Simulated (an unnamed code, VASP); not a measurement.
# GaP in two plane-wave programs, part 2 of 2

One calculation is typed for both programs; each brings its own data sets. How far apart do they land? The cell is taken from a series of runs on this material, whose earlier steps may have relaxed, scaled, displaced or heated it; both programs get it as it stands.

VASP 6.6.1 and the unnamed code.

So far: The structure; VASP: G0W0 gap, HSE06.

### 3. The unnamed code: G0W0 gap, HSE06

Level of this step: the unnamed code beside VASP: G0W0 on Kohn-Sham DFT, plane waves, HSE06 (unnamed code).

The unnamed code runs on its PAW soft_1 files.

The same cell, functional and mesh now go to the unnamed code, which takes its cutoff from its data sets.

input.yaml reads:

```yaml
crystal:
  lattice:
    - [0.0, 2.72525, 2.72525]
    - [2.72525, 0.0, 2.72525]
    - [2.72525, 2.72525, 0.0]
  atoms:
    - { symbol: Ga, position: [0.0, 0.0, 0.0] }
    - { symbol: P, position: [0.25, 0.25, 0.25] }
kpoints:
  mp_grid: { grid: [6, 6, 6] }
hamiltonian:
  xc: hse06
  pseudopotentials: { kind: paw, paw: { folder: soft_1 } }
scf:
  occupations: { method: fixed }
gw:
  n_empty_bands: 91
  ecut_chi: 100
  qp_bands: [v2, c2]
  qp_kpoints: band_edges
  screening: { model: contour_deformation }
```

Started as:

```bash
$ dft run input.yaml --threads 3 --pin off --max-ram 92160MiB --backend cuda --events-out ev --progress --plain --runs-dir out --devices 1 --max-vram 13GiB
```

Numbers of over 12 decimals in the logs are rounded to 6 here.

What it wrote:

```text
GPUs: using 1 of 1 available (devices: 1).
Engine: dft, x86_64-unknown-linux-gnu
Pseudopotentials: kind: paw
Pseudopotential: Ga, paw, valence charge 13, recommended cutoff 420 eV (normal), soft_1/Ga.paw
Pseudopotential: P, paw, valence charge 5, recommended cutoff 420 eV (normal), soft_1/P.paw
Functional definition: HSE06
  parameter a = 0.25
  parameter omega = 0.11/bohr
  exchange = pbe_x - a*pbe_x_sr(omega) + a*exact_x_sr(omega)
  correlation = pbe_c
davidson cushion auto → on  (no smearing: the cushion is to keep the highest requested band from converging to the state above it; pin scf.eigensolver.cushion to override)
device memory: the entry about to start is reckoned to put 0.4 GiB on a device that reports 49.3 GiB free (of which the cap on the GPU budget leaves the run 13.0 GiB)
GPU FFT provider: cuFFT
GPU libraries: cuBLAS 13.8.2, cuFFT 12.4.0, cuSOLVER 12.3.4
Crystal: 2 atoms, lattice volume = 40.481 Å³
Basis set: ecut = 420 eV, 749 PW (Γ)
Bands: 13, of which v1, the nominal top of the filled ones, is band 9 counted from 1 (8 counted from 0)
Symmetry: 24 space group operations
Space group: F-43m (ITA 216), of the structure as read, at distance tolerance 3.4e-5 Å
k-points: 16 of 216 (time reversal used)
Non-local potential: Ga, projectors of the file, l = 0: 2, l = 1: 2, l = 2: 3, l = 3: 1
Non-local potential: P, projectors of the file, l = 0: 2, l = 1: 2, l = 2: 1
PAW form: soft (Blöchl's): semilocal exchange-correlation on the pseudo side does not see the compensation charge
PAW frozen core: Ga, regenerated for the run's functional, and the local potential with it (the file was generated under x = pbe(κ = 0.804, μ = 0.219515), c = pbe(β = 0.066725))
PAW frozen core: P, regenerated for the run's functional, and the local potential with it (the file was generated under x = pbe(κ = 0.804, μ = 0.219515), c = pbe(β = 0.066725))
PAW one-centre angular grid: Ga, 590 points (default); XC on 64 Gauss nodes
PAW one-centre angular grid: P, 110 points (default); XC on 64 Gauss nodes
Initial density: superposition of atomic densities (chi_scale 0.1, normalization cell, long waves kept (reshape's long-wave potential 0.00 eV rms))
Initial wavefunctions: pseudopotential atomic-orbital guess
GPU buffer pool allocated for 19683 grid points (all kernels)
GPU transforms: local potential and band sums: pruned to the plane-wave sphere, on 25×25×25
Functional: x = pbe(κ = 0.804, μ = 0.219515), c = pbe(β = 0.066725), warm-up for x = pbe(κ = 0.804, μ = 0.219515) + 0.25 (exact − pbe) at short range (hse, ω = 0.207870 Å⁻¹), c = pbe(β = 0.066725); HSE06 as pw.x's `hse` composes it (authors' and Libxc's form: `xc: wpbeh`)
SCF iter   1: F=—  HF=-4539.663105 eV  |F-HF|=—  |Δ(HF+E_count)|=         —  Δρ=4.55e-2  dr2=6.96e-1  ethr=1.00e-1  ⟨swp⟩=5.2  Hψ=704  notcnv=0
preconditioner: auto → none  [insulator: Δε(μ)=1.927 eV  Ē_g=15.353 eV  n_scr=14 (ndim 8)  ℏωp=24.8 eV  f_vac=0.000]
SCF iter   2: F=—  HF=-4539.544710 eV  |F-HF|=—  |Δ(HF+E_count)|=   1.18e-1  Δρ=2.28e-2  dr2=1.12e-1  ethr=3.87e-3  ⟨swp⟩=3.5  Hψ=570  notcnv=0
SCF iter   3: F=—  HF=-4539.543012 eV  |F-HF|=—  |Δ(HF+E_count)|=   1.70e-3  Δρ=5.96e-3  dr2=1.37e-2  ethr=6.23e-4  ⟨swp⟩=3.1  Hψ=585  notcnv=0
iter 4 solved again at ethr=4.74e-6 eV; its pass at ethr=7.59e-5 eV (dr2=8.53e-4 eV) is discarded
SCF iter   4: F=—  HF=-4539.537942 eV  |F-HF|=—  |Δ(HF+E_count)|=   5.07e-3  Δρ=2.42e-3  dr2=8.36e-4  ethr=4.74e-6  ⟨swp⟩=2.2  Hψ=1196  notcnv=0
SCF iter   5: F=-4539.537751 eV  HF=-4539.537743 eV  |F-HF|=7.95e-6  |Δ(HF+E_count)|=   1.99e-4  Δρ=4.81e-4  dr2=4.39e-5  ethr=4.64e-6  ⟨swp⟩=3.0  Hψ=562  notcnv=0
SCF 1 stopped early in 5 iterations: F = -4539.537751 eV  dr2 = 4.39e-5
  greatest PAW one-centre occupation: 0.994 electrons in one spin orbital (limit 2), on the Ga atom at site 0 (counted from 0), in its partial waves of l = 2
device memory: the entry about to start is reckoned to put 1.2 GiB on a device that reports 47.6 GiB free (of which the cap on the GPU budget leaves the run 13.0 GiB)
GPU FFT provider: cuFFT
GPU libraries: cuBLAS 13.8.2, cuFFT 12.4.0, cuSOLVER 12.3.4
Initial density: handed on by an earlier stage of this run
Initial wavefunctions: those handed on with the density
GPU buffer pool allocated for 19683 grid points (all kernels)
GPU transforms: local potential and band sums: pruned to the plane-wave sphere, on 25×25×25
Functional: x = pbe(κ = 0.804, μ = 0.219515) + 0.25 (exact − pbe) at short range (hse, ω = 0.207870 Å⁻¹), c = pbe(β = 0.066725); HSE06 as pw.x's `hse` composes it (authors' and Libxc's form: `xc: wpbeh`)
[...]
hybrid outer 1: dexx = +7.918e-3 eV, tail = 2.79e-5 eV
GPU FFT provider: cuFFT
GPU libraries: cuBLAS 13.8.2, cuFFT 12.4.0, cuSOLVER 12.3.4
GPU buffer pool allocated for 19683 grid points (all kernels)
GPU transforms: local potential and band sums: pruned to the plane-wave sphere, on 25×25×25
[...]
NSCF: frozen V_eff on 1 k-points
device memory: the entry about to start is reckoned to put 0.3 GiB on a device that reports 47.1 GiB free (of which the cap on the GPU budget leaves the run 13.0 GiB)
NSCF: frozen V_eff on 1 k-points
hybrid SCF converged: 2 outer / 9 inner (+5 warm-up), last move |dexx| = 7.26e-7 eV, tail = 1.08e-7 eV
Stability not checked: this state was not tested for a lower state beside it, because the functional holds exact exchange (a hybrid, or Hartree-Fock), whose exchange loop this test does not read (fock_operator; see scf.lower_state_search)
Free energy (F): -4540.603206 eV
Frozen-core exchange: fock
Harris-Foulkes:  -4540.603206 eV  (|F-HF|=2.78e-8)
Internal energy: -4540.603206 eV  (E = F + TS)
E sigma→0 (E₀):  -4540.603206 eV
Fermi energy:    6.636595 eV
--- Per-component energies (eV) ---
  E_band       = -95.768201
  E_kinetic    = 179.947252
  E_local      = -1678.633090  (includes V_loc(G=0)·N_el)
  E_nonlocal   = -59.840443
  E_hartree    = 1020.630762
  E_xc         = -110.016093
  E_vxc        = -94.482587  (∫ρ·V_xc dr)
  E_exx        = -56.280209  (= α·E_x^exact, valence–valence)
  E_paw        = -2523.802827  (= ΣΔE_a)
  E_vpaw       = -371.456171  (= ΣTr[D̂ρ^β])
  E_aug_tail   = -0.000214  (compensation charges beyond the density's cutoff)
  E_ewald      = -1312.644944
  E_core_change = 0.036599  (= ΣΔE_core)
  E_smearing   = -0.000000  (= −TS)
  E_closure    = -0.000000  (closes the sum)
  Σ components = -4540.603206   (vs F -4540.603206, Δ=0.00e0)
--- Band table (eV; the first three rows and the last of 16) ---
  k-point 0: bands = [... 5 lower, -7.1420, 6.6366, 6.6366, 6.6366, 9.4358, 11.4064]
  k-point 1: bands = [... 5 lower, -6.7604, 4.1260, 6.2433, 6.2433, 9.9687, 11.9935]
  k-point 2: bands = [... 5 lower, -5.7372, 0.9839, 5.6583, 5.6583, 9.3924, 12.3713]
  k-point 15: bands = [... 5 lower, -3.8668, -0.5121, 2.9622, 3.1108, 10.8625, 11.1826]
  guard bands above this table: 2 of the run's 13 bands. The solve was not asked for them (output.publish_guard_bands: true or output.eigenvalues: true publishes all)
--- G₀W₀: contour deformation, 6 samples at zero and on the imaginary axis and 2 off it, 216 q-points, 91 empty bands' worth ---
  eigenvalues of the whole cell's RPA ε∞ on this k-mesh (on a slab, of 1 + 4πα/V) = 8.5095, 8.5095, 8.5095; static W/v taken at q = 0 is 0.117516
  bands read: the sum over 100 bands ends inside a degenerate multiplet in 3 slots, whose members it reads at an even weight; the widest, k=0: bands 99 to 101 (counted from 1) at 2/3 each
  gw.qp_kpoints: band_edges: 9 of 16 stored k-points solved, in 1 pass; an edge of the gap read off the rows below is read off those points alone
    valence top: of the k-points left out ik 8 came nearest to being solved in a further pass, in band 9 (counted from 1, as in the quasiparticle table): it holds the edge there only if its correction is more favourable than any solved in that band by at least 0.532 eV; those differ by 0.023 eV
    conduction bottom: of the k-points left out ik 11 came nearest to being solved in a further pass, in band 10 (counted from 1, as in the quasiparticle table): it holds the edge there only if its correction is more favourable than any solved in that band by at least 0.985 eV; those differ by 0.231 eV
    ik  band        ε_KS         Σx   Σc(E_QP)       V_xc       Z   E_QP_lin       E_QP  E_QP is
     0     8      6.6366   -17.0505     1.2511   -15.6354  0.7913     6.4724     6.4727  root
     0     9      6.6366   -17.0505     1.2511   -15.6354  0.7913     6.4724     6.4727  root
     0    10      9.4358   -10.2590    -3.9666   -14.3870  0.8015     9.5975     9.5972  root
     0    11     11.4064    -7.2649    -4.0892   -11.4279  0.7978    11.4803    11.4802  root
     1     8      6.2433   -16.7739     1.3271   -15.2819  0.7899     6.0781     6.0784  root
     1     9      6.2433   -16.7739     1.3271   -15.2819  0.7899     6.0781     6.0784  root
     1    10      9.9687    -9.0536    -3.9548   -13.1391  0.8012    10.0995    10.0993  root
     1    11     11.9935    -7.3665    -4.2387   -11.6676  0.7917    12.0559    12.0559  root
     2     8      5.6583   -16.5873     1.5018   -14.9223  0.7867     5.4948     5.4951  root
     2     9      5.6583   -16.5873     1.5018   -14.9223  0.7867     5.4948     5.4951  root
     2    10      9.3924    -8.8947    -3.8002   -12.8133  0.8054     9.5109     9.5107  root
     2    11     12.3713    -6.9740    -4.3283   -11.3307  0.7896    12.3997    12.3997  root
     3     8      5.4238   -16.5509     1.5792   -14.8110  0.7851     5.2629     5.2632  root
     3     9      5.4238   -16.5509     1.5792   -14.8110  0.7851     5.2629     5.2632  root
     3    10      9.1471    -9.0071    -3.7420   -12.8684  0.8064     9.2665     9.2663  root
     3    11     12.2492    -6.7625    -4.2825   -11.0604  0.7924    12.2645    12.2645  root
     4     8      5.5666   -16.3626     1.4794   -14.7142  0.7867     5.3975     5.3978  root
     4     9      5.5666   -16.3626     1.4794   -14.7142  0.7867     5.3975     5.3978  root
     4    10     10.2451    -7.4910    -3.8827   -11.4451  0.8038    10.3165    10.3165  root
     4    11     11.3771    -9.0650    -4.1943   -13.3309  0.7914    11.4488    11.4487  root
     6     8      3.8989   -16.0413     1.8947   -14.0005  0.7739     3.7526     3.7529  root
     6     9      4.8758   -16.2834     1.7141   -14.4078  0.7815     4.7140     4.7143  root
     6    10     10.2014    -8.1412    -3.8869   -12.0922  0.8027    10.2655    10.2655  root
     6    11     12.2372    -7.2838    -4.3402   -11.6322  0.7882    12.2454    12.2455  root
[...]
10     8      3.0500   -15.5825     2.2045   -13.2342  0.7636     2.9059     2.9062  root
    10     9      4.0474   -16.0607     1.9661   -13.9414  0.7739     3.8940     3.8942  root
    10    10      9.4070    -7.0676    -3.7038   -10.7611  0.8103     9.3967     9.3967  root
    10    11     11.0050    -7.3323    -4.0688   -11.4062  0.7979    11.0101    11.0101  root
    12     8      3.7103   -15.9944     2.0724   -13.7759  0.7705     3.5639     3.5642  root
    12     9      3.7103   -15.9944     2.0724   -13.7759  0.7705     3.5639     3.5642  root
    12    10      8.9264    -6.5808    -3.5993   -10.1103  0.8146     8.8567     8.8566  root
    12    11      9.2031    -7.5552    -3.6900   -11.2906  0.8089     9.2485     9.2485  root
```

Wall time 29 s (1 × NVIDIA H100 80GB HBM3 (shared by up to 6 runs) with 3 threads of AMD EPYC 7R13 (Zen 3), shared host); peak memory 1.3 GiB.

Reading the cycles: dr2 is the Hartree energy of the density residual (eV), the measure of convergence; HF is the Harris–Foulkes estimate of the energy, which meets the free energy F at convergence.

### 4. Differences

Known differences besides the potentials themselves: exact exchange at q = 0 is treated differently, which shows on coarse meshes; VASP keeps PBE cores, the unnamed code makes them for the functional; fixed occupations in the unnamed code, narrow Gaussian smearing in VASP; the cutoff is 420 eV in the unnamed code and 430 eV in VASP; the unnamed code integrates over frequency by contour deformation, VASP on a grid of NOMEGA points; the unnamed code's G0W0 levels solve the quasiparticle equation, VASP's are linearised. Total energies have different zeros and are not compared.

Compared:

```csv
quantity,unnamed code,VASP,difference
G0W0 gap on the mesh (eV),2.38,2.39,0.00
Kohn-Sham gap under it (eV),2.29,2.31,-0.02
```

### 5. Summary of results

```json
{
 "difference in G0W0 gap on the mesh (G0W0 gap, HSE06)": "-0.0020 eV"
}
```

The difference in G0W0 gap on the mesh is -0.0020 eV (G0W0 gap, HSE06). Such differences can come from data sets, numerical settings and the points named under the comparisons, not from the functional's error against experiment.

[Lines on the potential files, build, host, timing and source positions are cut from VASP's logs without a mark.]

[Logs are printed without paths, hosts, clocks, repeated set-up lines and the standing remarks that a program may print on its own settings, such as how far it seeks lower states.]

[Hosts, paths, dates, database ids (printed as entryN), source tags and the programs' standing remarks are cut or masked in the printed files.]

[VASP runs that did not converge can be left out without a line of their own.]
